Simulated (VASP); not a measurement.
# ZrPbO3 (P4/mmm) in VASP: further runs

The runs below take ZrPbO3 through single point, with r2SCAN.

Program: VASP 6.6.1. These are calculated values, not measurements. Logs are shortened: lines on timing, memory, paths and dates and some standing lists are left out, and cuts for length are marked.

**1. The cell of the first run**

Symmetry: P4/mmm, No. 123, tetragonal system. Conventional cell: a = 4.029 Å, b = 4.029 Å, c = 4.432 Å, α = 90.00°, β = 90.00°, γ = 90.00°. Within 2.7 Å of Zr (site symmetry 4/mmm) lie 6 O at 2.01 to 2.22 Å. Pb (site symmetry 4/mmm) has 12 O at 2.85 to 3.00 Å and 8 Zr at 3.61 Å within 3.8 Å. O (site symmetry mmm) has 2 Zr at 2.01 Å within 2.7 Å. O (site symmetry 4/mmm) has 2 Zr at 2.22 Å and 4 Pb at 2.85 Å within 2.9 Å.

**2. Single point, r2SCAN**

POSCAR reads:

```
ZrPbO3
1.0
    4.0294784062      0.0000000000      0.0000000000
    0.0000000000      4.0294784062      0.0000000000
    0.0000000000      0.0000000000      4.4324262468
Zr Pb O
1 1 3
Direct
    0.0000000000      0.0000000000      0.0000000000
    0.5000000000      0.5000000000      0.5000000000
    0.5000000000      0.0000000000      0.0000000000
    0.0000000000      0.0000000000      0.5000000000
    0.0000000000      0.5000000000      0.0000000000
```

INCAR.step1 reads:

```
SYSTEM = ZrPbO3
PREC = Accurate
ENCUT = 520
ISMEAR = 0
SIGMA = 0.05
LREAL = .False.
LASPH = .True.
NELM = 80
NBANDS = 30
GGA = PE
ALGO = Normal
EDIFF = 1E-4
LWAVE = .True.
LCHARG = .False.
```

INCAR.step2 reads:

```
SYSTEM = ZrPbO3
PREC = Accurate
ENCUT = 520
EDIFF = 1E-6
ISMEAR = 0
SIGMA = 0.05
LREAL = .False.
LASPH = .True.
NELM = 80
ALGO = Normal
ISIF = 2
LWAVE = .False.
LCHARG = .True.
METAGGA = R2SCAN
LMIXTAU = .True.
LELF = .True.
LVHAR = .True.
NBANDS = 30
ISTART = 1
```

KPOINTS reads:

```
regular mesh
0
Gamma
  6 6 6
  0 0 0
```

Potentials or basis: VASP PAW PBE potentials, release 64 (Zr_sv, Pb_d, O).

Command:

```
cat potpaw_PBE.64/Zr_sv/POTCAR potpaw_PBE.64/Pb_d/POTCAR potpaw_PBE.64/O/POTCAR > POTCAR
cp INCAR.step1 INCAR
mpirun -np 1 vasp_std > vasp.out
cp INCAR.step2 INCAR
mpirun -np 1 vasp_std > vasp.out
```

OUTCAR:

```text
SYSTEM = ZrPbO3
   PREC = Accurate
   ENCUT = 520
   EDIFF = 1E-6
   ISMEAR = 0
   LREAL = .False.
   LASPH = .True.
   NELM = 80
   ISIF = 2
   METAGGA = R2SCAN
   ISTART = 1

 ion  position               nearest neighbor table
   1  0.000  0.000  0.000-   3 2.01   5 2.01   5 2.01   3 2.01   4 2.22   4 2.22   2 3.61   2 3.61
                             2 3.61   2 3.61   2 3.61   2 3.61   2 3.61   2 3.61
   2  0.500  0.500  0.500-   4 2.85   4 2.85   4 2.85   4 2.85   5 3.00   3 3.00   3 3.00   3 3.00
                             5 3.00   5 3.00   5 3.00   3 3.00   1 3.61   1 3.61   1 3.61   1 3.61
   3  0.500  0.000  0.000-   1 2.01   1 2.01   2 3.00   2 3.00   2 3.00   2 3.00
   4  0.000  0.000  0.500-   1 2.22   1 2.22   2 2.85   2 2.85   2 2.85   2 2.85
   5  0.000  0.500  0.000-   1 2.01   1 2.01   2 3.00   2 3.00   2 3.00   2 3.00

  LATTYP: Found a simple tetragonal cell.
 ALAT       =     4.0294784062
 C/A-ratio  =     1.1000000000

  Lattice vectors:

 A1 = (   4.0294784062,   0.0000000000,   0.0000000000)
 A2 = (   0.0000000000,   4.0294784062,   0.0000000000)
 A3 = (   0.0000000000,   0.0000000000,   4.4324262468)

Analysis of symmetry for initial positions (statically):
=====================================================================
 Subroutine PRICEL returns:
 Original cell was already a primitive cell.

 Routine SETGRP: Setting up the symmetry group for a
 simple tetragonal supercell.

 Subroutine GETGRP returns: Found 16 space group operations
 (whereof 16 operations were pure point group operations)
 out of a pool of 16 trial point group operations.

The static configuration has the point symmetry D_4h.

Analysis of symmetry for dynamics (positions and initial velocities):
=====================================================================
 Subroutine PRICEL returns:
 Original cell was already a primitive cell.

 Routine SETGRP: Setting up the symmetry group for a
 simple tetragonal supercell.

 Subroutine GETGRP returns: Found 16 space group operations
 (whereof 16 operations were pure point group operations)
 out of a pool of 16 trial point group operations.

The dynamic configuration has the point symmetry D_4h.

 Subroutine INISYM returns: Found 16 space group operations
 (whereof 16 operations are pure point group operations),
 and found     1 'primitive' translations

----------------------------------------------------------------------------------------

                                     Primitive cell

  volume of cell :      71.9680

  direct lattice vectors                    reciprocal lattice vectors
     4.029478406  0.000000000  0.000000000     0.248171078  0.000000000  0.000000000
     0.000000000  4.029478406  0.000000000     0.000000000  0.248171078  0.000000000
     0.000000000  0.000000000  4.432426247     0.000000000  0.000000000  0.225610071

  length of vectors
     4.029478406  4.029478406  4.432426247     0.248171078  0.248171078  0.225610071

  position of ions in fractional coordinates (direct lattice)
     0.000000000  0.000000000  0.000000000
     0.500000000  0.500000000  0.500000000
     0.500000000  0.000000000  0.000000000
     0.000000000  0.000000000  0.500000000
     0.000000000  0.500000000  0.000000000

  ion indices of the primitive-cell ions
   primitive index   ion index
                 1           1
                 2           2
                 3           3
                 4           4
                 5           5

----------------------------------------------------------------------------------------

 KPOINTS: regular mesh

Automatic generation of k-mesh.
 Grid dimensions read from file:
 generate k-points for:    6    6    6

 Generating k-lattice:

  Cartesian coordinates                     Fractional coordinates (reciprocal lattice)
     0.041361846  0.000000000  0.000000000     0.166666667  0.000000000  0.000000000
     0.000000000  0.041361846  0.000000000     0.000000000  0.166666667  0.000000000
     0.000000000  0.000000000  0.037601678     0.000000000  0.000000000  0.166666667

  Length of vectors
     0.041361846  0.041361846  0.037601678

  Shift w.r.t. Gamma in fractional coordinates (k-lattice)
     0.000000000  0.000000000  0.000000000

 Subroutine IBZKPT returns following result:
 ===========================================

 Found     40 irreducible k-points:

 Following reciprocal coordinates:
            Coordinates               Weight
  0.000000  0.000000  0.000000      1.000000
  0.166667  0.000000  0.000000      4.000000
  0.333333  0.000000  0.000000      4.000000
  0.500000  0.000000  0.000000      2.000000
  0.166667  0.166667  0.000000      4.000000
  0.333333  0.166667  0.000000      8.000000
[... 16 lines left out ...]
  0.333333  0.000000  0.333333      8.000000
  0.500000  0.000000  0.333333      4.000000
 [... further k-points ...]
   k-points           NKPTS =     40   k-points in BZ     NKDIM =     40   number of bands    NBANDS=     30
[... 51 lines left out ...]
  volume of cell :       71.97
 maximum number of plane-waves:      1960
 NGX is ok and might be reduce to    30
   NGX = 15   NGY = 15   NGZ = 17

 number of electron      43.9999977 magnetization

 Free energy of the ion-electron system (eV)
  ---------------------------------------------------
  ext. energy  EPLUGINS =         0.00000000
  ---------------------------------------------------
  free energy    TOTEN  =      -110.06941614 eV

  energy without entropy =     -110.06941614  energy(sigma->0) =     -110.06941614

 E-fermi :   5.5456     XC(G=0): -11.5744

 val. band max:        5.2861549619   @ k =   0.5000   0.5000   0.0000
 cond. band min:       7.7753975586   @ k =   0.5000   0.0000   0.0000
 fundamental gap:      2.4892425967
 Fermi energy:         5.5455839664

 k-point     1 :       0.0000    0.0000    0.0000
  band No.  band energies     occupation
      1     -43.2589      2.00000
      2     -20.7809      2.00000
      3     -20.7809      2.00000
      4     -20.6684      2.00000
      5     -12.6807      2.00000
      6     -12.3470      2.00000
[... 22 lines left out ...]
     29      12.4322      0.00000
     30      13.9769      0.00000

 k-point     2 :       0.1667    0.0000    0.0000
  band No.  band energies     occupation
      1     -43.2571      2.00000
      2     -20.9015      2.00000
      3     -20.7783      2.00000
      4     -20.6657      2.00000
      5     -12.5522      2.00000
      6     -12.1218      2.00000
[... 22 lines left out ...]
     29      12.6743      0.00000
     30      14.8071      0.00000

 k-point     3 :       0.3333    0.0000    0.0000
  band No.  band energies     occupation
      1     -43.2537      2.00000
      2     -21.1250      2.00000
      3     -20.7733      2.00000
      4     -20.6604      2.00000
      5     -12.4614      2.00000
      6     -11.9255      2.00000
[... 22 lines left out ...]
     29      12.7843      0.00000
     30      15.9672      0.00000

 k-point     4 :       0.5000    0.0000    0.0000
  band No.  band energies     occupation
      1     -43.2520      2.00000
      2     -21.2291      2.00000
      3     -20.7707      2.00000
      4     -20.6578      2.00000
      5     -12.4316      2.00000
      6     -11.8598      2.00000
[... 22 lines left out ...]
     29      12.8187      0.00000
     30      16.3979      0.00000

 k-point     5 :       0.1667    0.1667    0.0000
  band No.  band energies     occupation
      1     -43.2554      2.00000
      2     -20.9003      2.00000
      3     -20.8971      2.00000
      4     -20.6630      2.00000
      5     -12.3005      2.00000
      6     -12.0012      2.00000
[... 22 lines left out ...]
     29      12.9543      0.00000
     30      15.5296      0.00000
[... 526 lines left out ...]
     29      14.0587      0.00000
     30      14.6573      0.00000

 k-point    22 :       0.1667    0.0000    0.3333
  band No.  band energies     occupation
      1     -43.2559      2.00000
      2     -20.8989      2.00000
      3     -20.7845      2.00000
      4     -20.7763      2.00000
      5     -12.4787      2.00000
      6     -12.0306      2.00000
[... 22 lines left out ...]
     29      14.4358      0.00000
     30      15.2440      0.00000

 k-point    23 :       0.3333    0.0000    0.3333
  band No.  band energies     occupation
      1     -43.2525      2.00000
      2     -21.1213      2.00000
      3     -20.7777      2.00000
      4     -20.7710      2.00000
      5     -12.4695      2.00000
      6     -11.5266      2.00000
[... 22 lines left out ...]
     29      14.5267      0.00000
     30      16.4163      0.00000

 k-point    24 :       0.5000    0.0000    0.3333
  band No.  band energies     occupation
      1     -43.2508      2.00000
      2     -21.2250      2.00000
      3     -20.7743      2.00000
      4     -20.7683      2.00000
      5     -12.4753      2.00000
      6     -11.4212      2.00000
[... 22 lines left out ...]
     29      14.5417      0.00000
     30      16.6022      0.00000

 [... further k-points ...]
[... 5 lines left out ...]
  --------------------------------------------------------------------------------------
  -------------------------------------------------------------------------------------
  Total        4.1607334      4.1607334     -4.7088586      0.0000000      0.0000000      0.0000000
  in kB       92.6277874     92.6277874   -104.8303541      0.0000000      0.0000000      0.0000000
  external PRESSURE =      26.8084069 kB  Pullay stress =       0.0000000 kB

 VOLUME and BASIS-vectors are now :
 -----------------------------------------------------------------------------
  energy-cutoff  :      520.00
  volume of cell :       71.97
      direct lattice vectors                 reciprocal lattice vectors
     4.029478406  0.000000000  0.000000000     0.248171078  0.000000000  0.000000000
     0.000000000  4.029478406  0.000000000     0.000000000  0.248171078  0.000000000
     0.000000000  0.000000000  4.432426247     0.000000000  0.000000000  0.225610071

 POSITION                                       TOTAL-FORCE (eV/Angst)
 -----------------------------------------------------------------------------------
      0.00000      0.00000      0.00000         0.000000      0.000000      0.000000
      2.01474      2.01474      2.21621         0.000000      0.000000      0.000000
      2.01474      0.00000      0.00000         0.000000      0.000000      0.000000
      0.00000      0.00000      2.21621         0.000000      0.000000      0.000000
      0.00000      2.01474      0.00000         0.000000      0.000000      0.000000
 -----------------------------------------------------------------------------------
    total drift:                                0.000000     -0.000000      0.000000

  FREE ENERGIE OF THE ION-ELECTRON SYSTEM (eV)
  ---------------------------------------------------
  free  energy   TOTEN  =      -110.0694161402 eV

  energy  without entropy=     -110.0694161402  energy(sigma->0) =     -110.06941614
```

It took 4.5 min on 1 thread of AMD EPYC 7R13, shared host; peak memory 0.23 GiB.

What came out:

```
Free energy            : -110.0694 eV
Pressure               : 2.7 GPa
Band gap on the k mesh : 2.49 eV, indirect (least direct gap 2.50 eV)
```

Stress tensor (GPa, compression positive):
```
  9.26   0.00   0.00
  0.00   9.26   0.00
  0.00   0.00 -10.48
```

Levels at points of the mesh, in eV from the valence-band top:
| k point | band 18 | band 19 | band 20 | band 21 | band 22 | band 23 | band 24 | band 25 | band 26 | band 27 |
| --- | --- | --- | --- | --- | --- | --- | --- | --- | --- | --- |
| (0.00, 0.00, 0.00) | -1.16 | -1.16 | -0.76 | -0.46 | -0.46 | 4.04 | 4.04 | 4.26 | 6.33 | 7.07 |
| (0.50, 0.00, 0.00) | -1.48 | -1.44 | -0.81 | -0.51 | -0.01 | 2.49 | 4.11 | 5.16 | 5.68 | 7.17 |
| (0.50, 0.50, 0.00) | -2.56 | -2.56 | -2.42 | -1.28 | 0.00 | 4.19 | 5.06 | 5.06 | 6.65 | 6.65 |
| (0.00, 0.00, 0.50) | -1.65 | -1.46 | -0.51 | -0.49 | -0.49 | 2.99 | 4.28 | 5.18 | 5.18 | 7.04 |
| (0.50, 0.00, 0.50) | -2.35 | -1.75 | -1.62 | -0.75 | -0.16 | 4.30 | 4.68 | 4.99 | 5.60 | 6.73 |
| (0.50, 0.50, 0.50) | -4.04 | -3.38 | -0.42 | -0.42 | -0.02 | 5.94 | 6.03 | 6.03 | 7.47 | 7.47 |

Caveat: the PAW data sets were made with another functional, which shifts forces and pressure a little; spin-orbit coupling is left out, which moves the levels of the heavy elements.

**3. Single point, r2SCAN**

Changes to POSCAR since step 2:

```diff
@@ -2,5 +2,5 @@
 1.0
-    4.0294784062      0.0000000000      0.0000000000
-    0.0000000000      4.0294784062      0.0000000000
-    0.0000000000      0.0000000000      4.4324262468
+    4.8018502152      0.0000000000      0.0000000000
+    0.0000000000      4.8018502152      0.0000000000
+    0.0000000000      0.0000000000      3.1212026399
 Zr Pb O
```

INCAR.step1 reads:

```
  ALGO = Normal
  EDIFF = 1E-4
  ENCUT = 520
  GGA = PE
  ISMEAR = 0
  LASPH = T
  LCHARG = F
  LREAL = F
  LWAVE = T
  NBANDS = 30
  NELM = 80
  PREC = Accurate
  SIGMA = 0.05
```

INCAR.step2 reads:

```
  ALGO = Normal
  EDIFF = 1E-6
  ENCUT = 520
  ISIF = 2
  ISMEAR = 0
  ISTART = 1
  LASPH = T
  LCHARG = F
  LMIXTAU = T
  LREAL = F
  LWAVE = F
  METAGGA = R2SCAN
  NBANDS = 30
  NELM = 80
  PREC = Accurate
  SIGMA = 0.05
```

KPOINTS reads:

```
k-points
0
Gamma
  6 6 6
```

Potentials or basis: VASP PAW PBE potentials, release 64 (Zr_sv, Pb_d, O).

Command:

```
cat potpaw_PBE.64/Zr_sv/POTCAR potpaw_PBE.64/Pb_d/POTCAR potpaw_PBE.64/O/POTCAR > POTCAR
cp INCAR.step1 INCAR
mpirun -np 1 vasp_std > vasp.out
cp INCAR.step2 INCAR
mpirun -np 1 vasp_std > vasp.out
```

Wall time 3.3 min (1 thread of AMD EPYC 7R13, shared host); peak memory 0.24 GiB.

Results (log left out):

```yaml
Free_energy: -98.5661 eV
Pressure: 51.4 GPa
Band_gap_on_the_k_mesh: zero (band 22 reaches 8.28 eV, above the bottom of band 23 at 5.79 eV)
```

Stress tensor (GPa, compression positive):
```
-21.94   0.00   0.00
  0.00 -21.94   0.00
  0.00   0.00 197.99
```

Levels at points of the mesh, in eV from the Fermi level:
```csv
k point,band 20,band 21,band 22,band 23,band 24,band 25
"(0.00, 0.00, 0.00)",-2.99,-2.63,-0.08,0.04,0.81,0.81
"(0.50, 0.00, 0.00)",-2.73,-2.70,-0.18,0.04,0.82,0.95
"(0.50, 0.50, 0.00)",-3.02,-2.62,0.03,0.19,0.19,1.49
"(0.00, 0.00, 0.50)",-3.45,-3.45,-2.74,-2.46,0.73,1.94
"(0.50, 0.00, 0.50)",-4.15,-3.96,-3.21,-0.18,1.65,1.74
"(0.50, 0.50, 0.50)",-4.60,-4.60,-3.25,0.83,2.44,3.90
```

Caveat: the PAW data sets were made with another functional, which shifts forces and pressure a little; spin-orbit coupling is left out, which moves the levels of the heavy elements.

**4. Single point, r2SCAN**

Changes to POSCAR since step 3:

```diff
@@ -2,5 +2,5 @@
 1.0
-    4.8018502152      0.0000000000      0.0000000000
-    0.0000000000      4.8018502152      0.0000000000
-    0.0000000000      0.0000000000      3.1212026399
+    3.6337020016      0.0000000000      0.0000000000
+    0.0000000000      3.6337020016      0.0000000000
+    0.0000000000      0.0000000000      5.4505530024
 Zr Pb O
```

INCAR.step1 reads:

```
SYSTEM = ZrPbO3
PREC     = Accurate       ! precision mode
ENCUT    = 520            ! plane-wave cutoff, eV
ISMEAR   = 0              ! smearing method
SIGMA    = 0.05           ! smearing width, eV
LREAL    = .FALSE.        ! projectors in reciprocal space
LASPH    = .TRUE.         ! aspherical terms in the spheres
NELM     = 80             ! most SCF steps
NBANDS   = 30             ! bands
GGA      = PE             ! functional
ALGO     = Normal         ! electronic algorithm
EDIFF    = 1E-4           ! SCF threshold, eV
LWAVE    = .TRUE.         ! write WAVECAR
LCHARG   = .FALSE.        ! write CHGCAR
```

INCAR.step2 reads:

```
SYSTEM = ZrPbO3
PREC     = Accurate       ! precision mode
ENCUT    = 520            ! plane-wave cutoff, eV
EDIFF    = 1E-6           ! SCF threshold, eV
ISMEAR   = 0              ! smearing method
SIGMA    = 0.05           ! smearing width, eV
LREAL    = .FALSE.        ! projectors in reciprocal space
LASPH    = .TRUE.         ! aspherical terms in the spheres
NELM     = 80             ! most SCF steps
ALGO     = Normal         ! electronic algorithm
ISIF     = 2              ! what is computed and relaxed
LWAVE    = .FALSE.        ! write WAVECAR
LCHARG   = .TRUE.         ! write CHGCAR
METAGGA  = R2SCAN         ! meta-GGA
LMIXTAU  = .TRUE.       
LELF     = .TRUE.         ! ELF
LVHAR    = .TRUE.       
NBANDS   = 30             ! bands
ISTART   = 1
```

KPOINTS reads:

```
Automatic mesh
0
G
  6 6 6
  0 0 0
```

Command:

```
cat potpaw_PBE.64/Zr_sv/POTCAR potpaw_PBE.64/Pb_d/POTCAR potpaw_PBE.64/O/POTCAR > POTCAR
cp INCAR.step1 INCAR
mpirun -np 1 vasp_std > vasp.out
cp INCAR.step2 INCAR
mpirun -np 1 vasp_std > vasp.out
```

It took 4.1 min on 1 thread of AMD EPYC 7R13, shared host; peak memory 0.24 GiB.

It converged, with:

```yaml
Free_energy: -105.3852 eV
Pressure: 41.6 GPa
Band_gap_on_the_k_mesh: 0.84 eV, indirect (the least direct gap lies 3.9 meV higher)
```

Stress tensor (GPa, compression positive):
```
 70.03   0.00   0.00
  0.00  70.03   0.00
  0.00   0.00 -15.32
```

Levels at points of the mesh, in eV from the valence-band top:
| k point | band 18 | band 19 | band 20 | band 21 | band 22 | band 23 | band 24 | band 25 | band 26 | band 27 |
| --- | --- | --- | --- | --- | --- | --- | --- | --- | --- | --- |
| (0.00, 0.00, 0.00) | -2.33 | -2.33 | -2.24 | 0.00 | 0.00 | 3.43 | 3.43 | 3.72 | 3.74 | 4.19 |
| (0.50, 0.00, 0.00) | -2.91 | -2.26 | -2.23 | -0.28 | 0.00 | 0.84 | 2.81 | 3.67 | 5.10 | 5.76 |
| (0.50, 0.50, 0.00) | -4.79 | -4.64 | -4.64 | -2.73 | -0.40 | 2.40 | 4.65 | 4.92 | 4.92 | 7.58 |
| (0.00, 0.00, 0.50) | -2.63 | -2.38 | -2.38 | -0.01 | -0.01 | 1.94 | 3.63 | 3.63 | 4.19 | 6.61 |
| (0.50, 0.00, 0.50) | -3.36 | -3.28 | -2.32 | -0.38 | -0.01 | 2.09 | 2.11 | 3.99 | 5.49 | 5.69 |
| (0.50, 0.50, 0.50) | -5.16 | -3.47 | -3.47 | -3.33 | -0.40 | 3.69 | 5.54 | 5.54 | 6.71 | 7.92 |

Caveat: the PAW data sets were made with another functional, which shifts forces and pressure a little; spin-orbit coupling is left out, which moves the levels of the heavy elements. A k mesh can miss the band edges.

**5. The runs side by side**

```csv
cell,gap on the mesh (eV),pressure (GPa)
"a = 4.029, b = 4.029, c = 4.432 Å, 5 atoms",2.49,2.7
"a = 4.802, b = 4.802, c = 3.121 Å, 5 atoms",none,51.4
"a = 3.634, b = 3.634, c = 5.451 Å, 5 atoms",0.84,41.6
```

Alike in all rows: task single point; level r2SCAN; potentials or basis VASP PAW PBE potentials, release 64 (Zr_sv, Pb_d, O); no spin polarisation; k mesh 6 × 6 × 6; cutoff (eV) 520; smearing gaussian 0.05 eV.

Caveats: the PAW data sets were made with another functional, which shifts forces and pressure a little; spin-orbit coupling is left out, which moves the levels of the heavy elements.

Absolute energies hang on the potentials; compare differences alone.
